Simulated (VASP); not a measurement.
# InNi3N (Pm-3m) in VASP: a series of runs

The runs below take InNi3N through single point, with PBEsol+U.

All numbers are computed with VASP 6.6.1; they aren't measurements. Logs are shortened: lines on timing, memory, paths and dates and some standing lists are left out, and cuts for length are marked.

### 1 The cell of the first run

Symmetry: Pm-3m, No. 221, cubic system. The conventional cell has a = 3.840 Å, b = 3.840 Å, c = 3.840 Å, α = 90.00°, β = 90.00°, γ = 90.00°. Within 3.6 Å of In (site symmetry m-3m) lie 12 Ni at 2.72 Å and 8 N at 3.33 Å. Within 2.5 Å of Ni (site symmetry 4/mmm) lie 2 N at 1.92 Å. Within 2.5 Å of N (site symmetry m-3m) lie 6 Ni at 1.92 Å.

### 2 Single point, PBEsol+U, collinear spin, ferromagnetic start

The input, INCAR:

```
SYSTEM = InNi3N
ALGO = Normal ; EDIFF = 1E-6
ENCUT = 520 ; GGA = PS
ISIF = 2 ; ISMEAR = -1
ISPIN = 2 ; LASPH = .True.
LCHARG = .False. ; LDAU = .True.
LDAUJ = 0 0 0 ; LDAUL = -1 2 -1
LDAUPRINT = 1 ; LDAUTYPE = 2
LDAUU = 0 1.5 0 ; LMAXMIX = 4
LORBIT = 11 ; LREAL = .False.
LWAVE = .False. ; MAGMOM = 0 2 2 2 0
NBANDS = 36 ; NELM = 150
PREC = Accurate ; SIGMA = 0.1
```

The input, KPOINTS:

```
k-points
0
Gamma
  6 6 6
  0 0 0
```

The input, POSCAR:

```
InNi3N
1.0
    3.8398560000      0.0000000000      0.0000000000
    0.0000000000      3.8398560000      0.0000000000
    0.0000000000      0.0000000000      3.8398560000
In Ni N
1 3 1
Direct
    0.0000000000      0.0000000000      0.0000000000
    0.5000000000      0.5000000000      0.0000000000
    0.5000000000      0.0000000000      0.5000000000
    0.0000000000      0.5000000000      0.5000000000
    0.5000000000      0.5000000000      0.5000000000
```

Potentials or basis: VASP PAW PBE potentials, release 64 (In_d, Ni, N).

The run is started by

```
cat potpaw_PBE.64/In_d/POTCAR potpaw_PBE.64/Ni/POTCAR potpaw_PBE.64/N/POTCAR > POTCAR
mpirun -np 1 vasp_std > vasp.out
```

OUTCAR:

```text
SYSTEM = InNi3N
   EDIFF = 1E-6
   ENCUT = 520
   GGA = PS
   ISIF = 2
   ISMEAR = -1
   ISPIN = 2
   LASPH = .True.
   LORBIT = 11
   LREAL = .False.
   NELM = 150
   PREC = Accurate

 ion  position               nearest neighbor table
   1  0.000  0.000  0.000-   2 2.72   3 2.72   4 2.72   3 2.72   4 2.72   2 2.72   4 2.72   4 2.72
                             2 2.72   3 2.72   3 2.72   2 2.72
   2  0.500  0.500  0.000-   5 1.92   5 1.92   4 2.72   1 2.72   3 2.72   4 2.72   3 2.72   1 2.72
                             3 2.72   3 2.72   1 2.72   4 2.72   4 2.72   1 2.72
   3  0.500  0.000  0.500-   5 1.92   5 1.92   4 2.72   1 2.72   1 2.72   2 2.72   2 2.72   4 2.72
                             2 2.72   2 2.72   1 2.72   4 2.72   1 2.72   4 2.72
   4  0.000  0.500  0.500-   5 1.92   5 1.92   3 2.72   1 2.72   1 2.72   2 2.72   1 2.72   3 2.72
                             1 2.72   2 2.72   3 2.72   2 2.72   2 2.72   3 2.72
   5  0.500  0.500  0.500-   2 1.92   3 1.92   4 1.92   2 1.92   3 1.92   4 1.92

  LATTYP: Found a simple cubic cell.
 ALAT       =     3.8398560000

  Lattice vectors:

 A1 = (   3.8398560000,   0.0000000000,   0.0000000000)
 A2 = (   0.0000000000,   3.8398560000,   0.0000000000)
 A3 = (   0.0000000000,   0.0000000000,   3.8398560000)

Analysis of symmetry for initial positions (statically):
=====================================================================
 Subroutine PRICEL returns:
 Original cell was already a primitive cell.

 Routine SETGRP: Setting up the symmetry group for a
 simple cubic supercell.

 Subroutine GETGRP returns: Found 48 space group operations
 (whereof 48 operations were pure point group operations)
 out of a pool of 48 trial point group operations.

The static configuration has the point symmetry O_h .

Analysis of symmetry for dynamics (positions and initial velocities):
=====================================================================
 Subroutine PRICEL returns:
 Original cell was already a primitive cell.

 Routine SETGRP: Setting up the symmetry group for a
 simple cubic supercell.

 Subroutine GETGRP returns: Found 48 space group operations
 (whereof 48 operations were pure point group operations)
 out of a pool of 48 trial point group operations.

The dynamic configuration has the point symmetry O_h .

Analysis of structural, dynamic, and magnetic symmetry:
=====================================================================
 Subroutine PRICEL returns:
 Original cell was already a primitive cell.

 Routine SETGRP: Setting up the symmetry group for a
 simple cubic supercell.

 Subroutine GETGRP returns: Found 48 space group operations
 (whereof 48 operations were pure point group operations)
 out of a pool of 48 trial point group operations.

The overall configuration has the point symmetry O_h .

 Subroutine INISYM returns: Found 48 space group operations
 (whereof 48 operations are pure point group operations),
 and found     1 'primitive' translations

----------------------------------------------------------------------------------------

                                     Primitive cell

  volume of cell :      56.6167

  direct lattice vectors                    reciprocal lattice vectors
     3.839856000  0.000000000  0.000000000     0.260426433  0.000000000  0.000000000
     0.000000000  3.839856000  0.000000000     0.000000000  0.260426433  0.000000000
     0.000000000  0.000000000  3.839856000     0.000000000  0.000000000  0.260426433

  length of vectors
     3.839856000  3.839856000  3.839856000     0.260426433  0.260426433  0.260426433

  position of ions in fractional coordinates (direct lattice)
     0.000000000  0.000000000  0.000000000
     0.500000000  0.500000000  0.000000000
     0.500000000  0.000000000  0.500000000
     0.000000000  0.500000000  0.500000000
     0.500000000  0.500000000  0.500000000
[... 87 lines left out ...]
   NUPDOWN=      -1.0000    fix difference up-down
   EMIN   =  10.00;   EMAX   =-10.00  energy-range for DOS
   EFERMI =   0.00;   METHOD = LEGACY
   ISMEAR =    -1;   SIGMA  =   0.10  broadening in eV -4-tet -1-fermi 0-gaus
   EFERMI_NEDOS =   21; number of points for ismear=-14 and -15
   IALGO  =     38    algorithm
   IMIX   =      4    mixing-type and parameters
     AMIX     =   0.40;   BMIX     =  1.00
     AMIX_MAG =   1.60;   BMIX_MAG =  1.00
  volume/ion in A,a.u.               =      11.32        76.41
  Fermi-wavevector in a.u.,A,eV,Ry     =   1.549436  2.928009 32.664212  2.400752
  Thomas-Fermi vector in A             =   2.654243
   LORBIT       =     11    0 simple, 1 ext, 2 COOP (PROOUT), +10 PAW based schemes
 LDA+U is selected, type is set to LDAUTYPE =  2
   angular momentum for each species LDAUL =    -1    2   -1
   U (eV)           for each species LDAUU =   0.0  1.5  0.0
   J (eV)           for each species LDAUJ =   0.0  0.0  0.0
   GGA     = PS    functional components
   LHFCALC =     F    Hartree Fock is set to
   AEXX    =    0.0000 exact exchange contribution
   IVDW    =     0    specifies the selected vdW correction
   LEPSILON=     F    determine dielectric tensor
   LRPA    =     F    only Hartree local field effects (RPA)
 spin polarized calculation
  energy-cutoff  :      520.00
  volume of cell :       56.62
 maximum number of plane-waves:      1568
 NGX is ok and might be reduce to    30
   NGX = 15   NGY = 15   NGZ = 15

 number of electron      48.0000022 magnetization      -0.0010203

atom =   2  type =  2  l = 2

 onsite density matrix

spin component  1
[... 83 lines left out ...]
  o =  0.7129  v =  0.0000  0.0000  0.5000 -0.0000 -0.8660  0.0000  0.0000  0.0000  0.0000  0.0000      0.0000  0.0000  0.0000  0.0000  0.0000  0.0000  0.0000  0.0000  0.0000  0.0000
  o =  0.7129  v =  0.0000  0.0000  0.0000  0.0000  0.0000  0.0000 -0.0000  0.5000  0.0000 -0.8660      0.0000  0.0000  0.0000  0.0000  0.0000  0.0000  0.0000  0.0000  0.0000  0.0000
  o =  0.8662  v =  0.0000  1.0000  0.0000 -0.0000  0.0000  0.0000  0.0000  0.0000  0.0000  0.0000      0.0000  0.0000  0.0000  0.0000  0.0000  0.0000  0.0000  0.0000  0.0000  0.0000
  o =  0.8662  v =  0.0000  0.0000  0.0000  0.0000  0.0000  0.0000  1.0000 -0.0000 -0.0000 -0.0000      0.0000  0.0000  0.0000  0.0000  0.0000  0.0000  0.0000  0.0000  0.0000  0.0000
  o =  0.9020  v =  0.0000  0.0000  0.0000  0.0000  0.0000  0.0000 -0.0000 -0.8660  0.0000 -0.5000      0.0000  0.0000  0.0000  0.0000  0.0000  0.0000  0.0000  0.0000  0.0000  0.0000
  o =  0.9020  v =  0.0000  0.0000 -0.8660  0.0000 -0.5000  0.0000  0.0000  0.0000  0.0000  0.0000      0.0000  0.0000  0.0000  0.0000  0.0000  0.0000  0.0000  0.0000  0.0000  0.0000
  o =  0.9086  v =  0.0000  0.0000  0.0000  0.0000  0.0000  0.0000  0.0000  0.0000  1.0000  0.0000      0.0000  0.0000  0.0000  0.0000  0.0000  0.0000  0.0000  0.0000  0.0000  0.0000
  o =  0.9086  v =  0.0000  0.0000  0.0000  0.0000  0.0000  1.0000  0.0000  0.0000  0.0000  0.0000      0.0000  0.0000  0.0000  0.0000  0.0000  0.0000  0.0000  0.0000  0.0000  0.0000
  o =  0.9086  v =  0.0000  0.0000  0.0000  1.0000  0.0000  0.0000  0.0000  0.0000  0.0000  0.0000      0.0000  0.0000  0.0000  0.0000  0.0000  0.0000  0.0000  0.0000  0.0000  0.0000
  o =  0.9086  v =  1.0000  0.0000  0.0000  0.0000  0.0000  0.0000  0.0000  0.0000  0.0000  0.0000      0.0000  0.0000  0.0000  0.0000  0.0000  0.0000  0.0000  0.0000  0.0000  0.0000

 number of electron      48.0000022 magnetization       0.0003431

 Free energy of the ion-electron system (eV)
  ---------------------------------------------------
  ext. energy  EPLUGINS =         0.00000000
  ---------------------------------------------------
  free energy    TOTEN  =       -28.25762644 eV

  energy without entropy =      -28.18687351  energy(sigma->0) =      -28.22224998

 E-fermi :  10.2351     XC(G=0): -13.0336

 val. band max:       10.1953077083   @ k =   0.5000   0.3333   0.0000
 cond. band min:      10.2629148544   @ k =   0.5000   0.3333   0.1667
 fundamental gap:      0.0676071462
 Fermi energy:        10.2351459814

 spin component 1

 k-point     1 :       0.0000    0.0000    0.0000
  band No.  band energies     occupation
      1      -6.7328      1.00000
      2      -4.5312      1.00000
      3      -4.5312      1.00000
      4      -4.4351      1.00000
      5      -4.4351      1.00000
      6      -4.4351      1.00000
[... 769 lines left out ...]
     35      26.4557      0.00000
     36      27.2205      0.00000
 Fermi energy:        10.2351459814

 spin component 2

 k-point     1 :       0.0000    0.0000    0.0000
  band No.  band energies     occupation
      1      -6.7328      1.00000
      2      -4.5312      1.00000
      3      -4.5312      1.00000
      4      -4.4351      1.00000
      5      -4.4351      1.00000
      6      -4.4351      1.00000
[... 769 lines left out ...]
     35      26.4556      0.00000
     36      27.2208      0.00000

------------------------ aborting loop because EDIFF is reached ----------------------------------------

  FORCE on cell =-STRESS in cart. coord.  units (eV):
  Direction    XX          YY          ZZ          XY          YZ          ZX
  --------------------------------------------------------------------------------------
  -------------------------------------------------------------------------------------
  Total       -2.0841919     -2.0841919     -2.0841919      0.0000000      0.0000000      0.0000000
  in kB      -58.9798227    -58.9798227    -58.9798227      0.0000000      0.0000000      0.0000000
  external PRESSURE =     -58.9798227 kB  Pullay stress =       0.0000000 kB

 VOLUME and BASIS-vectors are now :
 -----------------------------------------------------------------------------
  energy-cutoff  :      520.00
  volume of cell :       56.62
      direct lattice vectors                 reciprocal lattice vectors
     3.839856000  0.000000000  0.000000000     0.260426433  0.000000000  0.000000000
     0.000000000  3.839856000  0.000000000     0.000000000  0.260426433  0.000000000
     0.000000000  0.000000000  3.839856000     0.000000000  0.000000000  0.260426433

 POSITION                                       TOTAL-FORCE (eV/Angst)
 -----------------------------------------------------------------------------------
      0.00000      0.00000      0.00000         0.000000      0.000000      0.000000
      1.91993      1.91993      0.00000         0.000000      0.000000      0.000000
      1.91993      0.00000      1.91993         0.000000      0.000000      0.000000
      0.00000      1.91993      1.91993         0.000000      0.000000      0.000000
      1.91993      1.91993      1.91993         0.000000      0.000000      0.000000
 -----------------------------------------------------------------------------------
    total drift:                                0.000000      0.000000     -0.000000

  FREE ENERGIE OF THE ION-ELECTRON SYSTEM (eV)
  ---------------------------------------------------
  free  energy   TOTEN  =       -28.2576264412 eV

  energy  without entropy=      -28.1868735146  energy(sigma->0) =      -28.22224998

 total charge

# of ion       s       p       d       tot
------------------------------------------
    1        0.830   0.808   9.903  11.541
    2        0.408   0.525   8.564   9.497
    3        0.408   0.525   8.564   9.497
    4        0.408   0.525   8.564   9.497
    5        1.215   2.448   0.000   3.663
--------------------------------------------------
tot          3.271   4.831  35.595  43.696

 magnetization (x)

# of ion       s       p       d       tot
------------------------------------------
    1        0.000   0.000  -0.000   0.000
    2        0.000   0.000   0.000   0.000
    3        0.000   0.000   0.000   0.000
    4        0.000   0.000   0.000   0.000
    5       -0.000  -0.000   0.000  -0.000
--------------------------------------------------
tot          0.000  -0.000   0.000   0.000
```

It took 1.9 min on 1 thread of Oxide Virtual Turin-like, shared host; peak memory 0.19 GiB.

Results:

| Item | Value |
| --- | --- |
| Free energy | -28.2576 eV |
| Pressure | -5.9 GPa |
| Band gap on the k mesh | zero (filled and empty bands overlap) |
| Net moment | 0.00 μB per cell |
| Valence electrons inside the program's atomic spheres | In 11.54; Ni 9.50; N 3.66 |

Levels at points of the mesh, in eV from the Fermi level:
Spin up:
```
           k point  band 21  band 22  band 23  band 24  band 25  band 26  band 27  band 28
(0.00, 0.00, 0.00)    -1.05    -1.05    -1.05    -0.88     0.92     2.52     2.52     2.52
(0.50, 0.00, 0.00)    -1.40    -1.05    -0.85    -0.85     1.17     1.55     3.94     3.94
(0.50, 0.50, 0.00)    -1.47    -0.99    -0.62    -0.62    -0.17     3.28     3.35     3.35
(0.50, 0.50, 0.50)    -1.42    -1.05    -1.05    -1.05     0.62     0.62     0.62     1.36
```
Spin down:
| k point | band 22 | band 23 | band 24 | band 25 | band 26 | band 27 |
| --- | --- | --- | --- | --- | --- | --- |
| (0.00, 0.00, 0.00) | -1.05 | -1.05 | -0.88 | 0.92 | 2.52 | 2.52 |
| (0.50, 0.00, 0.00) | -1.05 | -0.85 | -0.85 | 1.17 | 1.55 | 3.94 |
| (0.50, 0.50, 0.00) | -0.99 | -0.62 | -0.62 | -0.17 | 3.28 | 3.35 |
| (0.50, 0.50, 0.50) | -1.04 | -1.04 | -1.04 | 0.62 | 0.62 | 0.62 |

Eigenvalues of the final occupation matrices:
| site | spin | trace | eigenvalues |
| --- | --- | --- | --- |
| site 2 d | 1 | 4.30 | 0.71 0.87 0.90 0.91 0.91 |
| site 2 d | 2 | 4.30 | 0.71 0.87 0.90 0.91 0.91 |
| site 3 d | 1 | 4.30 | 0.71 0.87 0.90 0.91 0.91 |
| site 3 d | 2 | 4.30 | 0.71 0.87 0.90 0.91 0.91 |
| site 4 d | 1 | 4.30 | 0.71 0.87 0.90 0.91 0.91 |
| site 4 d | 2 | 4.30 | 0.71 0.87 0.90 0.91 0.91 |

Caveat: the cell stands under tension; the moments typed at the start vanished in this run; the PAW data sets were made with another functional, which shifts forces and pressure a little; spin-orbit coupling is left out, which moves the levels of the heavy elements. The state reached can hang on the start; a lower one may exist.

### 3 Single point, PBEsol+U, collinear spin, ferromagnetic start

The input, INCAR:

```
ALGO = Normal
EDIFF = 1E-7
ENCUT = 520
GGA = PS
ISIF = 2
ISMEAR = -1
ISPIN = 2
LASPH = T
LCHARG = F
LDAU = T
LDAUJ = 0 0 0
LDAUL = -1 2 -1
LDAUPRINT = 1
LDAUTYPE = 2
LDAUU = 0 3 0
LMAXMIX = 4
LORBIT = 11
LREAL = F
LWAVE = F
MAGMOM = 0 2 2 2 0
NBANDS = 36
NELM = 150
PREC = Accurate
SIGMA = 0.1
```

The input, KPOINTS:

```
k-points
0
Gamma
  6 6 6
```

POSCAR is that of step 2.

Potentials or basis: VASP PAW PBE potentials, release 64 (In_d, Ni, N).

The run is started by

```
cat potpaw_PBE.64/In_d/POTCAR potpaw_PBE.64/Ni/POTCAR potpaw_PBE.64/N/POTCAR > POTCAR
mpirun -np 1 vasp_std > vasp.out
```

Wall time 1.8 min (1 thread of Oxide Virtual Turin-like, shared host); peak memory 0.19 GiB.

It converged, with:

* Free energy: -25.7345 eV
* Pressure: -8.9 GPa
* Band gap on the k mesh: zero (filled and empty bands overlap)
* Net moment: 0.00 μB per cell
* Valence electrons inside the program's atomic spheres: In 11.52; Ni 9.55; N 3.65

Levels at points of the mesh, in eV from the Fermi level:
Spin up:
```csv
k point,band 22,band 23,band 24,band 25,band 26,band 27
"(0.00, 0.00, 0.00)",-1.23,-1.23,-1.03,1.08,2.73,2.73
"(0.50, 0.00, 0.00)",-1.23,-0.91,-0.91,1.33,1.73,4.05
"(0.50, 0.50, 0.00)",-1.04,-0.74,-0.74,-0.19,3.52,3.52
"(0.50, 0.50, 0.50)",-1.21,-1.21,-1.21,0.66,0.66,0.66
```
Spin down:
```tsv
k point	band 20	band 21	band 22	band 23	band 24	band 25	band 26	band 27	band 28	band 29
(0.00, 0.00, 0.00)	-1.62	-1.23	-1.23	-1.23	-1.03	1.08	2.73	2.73	2.73	5.28
(0.50, 0.00, 0.00)	-1.74	-1.50	-1.23	-0.91	-0.91	1.33	1.73	4.05	4.05	6.42
(0.50, 0.50, 0.00)	-1.61	-1.56	-1.04	-0.74	-0.74	-0.19	3.52	3.52	3.53	6.70
(0.50, 0.50, 0.50)	-1.52	-1.52	-1.21	-1.21	-1.21	0.66	0.66	0.66	1.36	7.83
```

Eigenvalues of the final occupation matrices:
| site | spin | trace | eigenvalues |
| --- | --- | --- | --- |
| site 2 d | 1 | 4.33 | 0.71 0.87 0.91 0.92 0.92 |
| site 2 d | 2 | 4.33 | 0.71 0.87 0.91 0.92 0.92 |
| site 3 d | 1 | 4.33 | 0.71 0.87 0.91 0.92 0.92 |
| site 3 d | 2 | 4.33 | 0.71 0.87 0.91 0.92 0.92 |
| site 4 d | 1 | 4.33 | 0.71 0.87 0.91 0.92 0.92 |
| site 4 d | 2 | 4.33 | 0.71 0.87 0.91 0.92 0.92 |

Caveat: the cell stands under tension; the moments typed at the start vanished in this run; the PAW data sets were made with another functional, which shifts forces and pressure a little; spin-orbit coupling is left out, which moves the levels of the heavy elements. The state reached can hang on the start; a lower one may exist.

The gap in the log of VASP goes by the Fermi energy; the results here count the filled bands.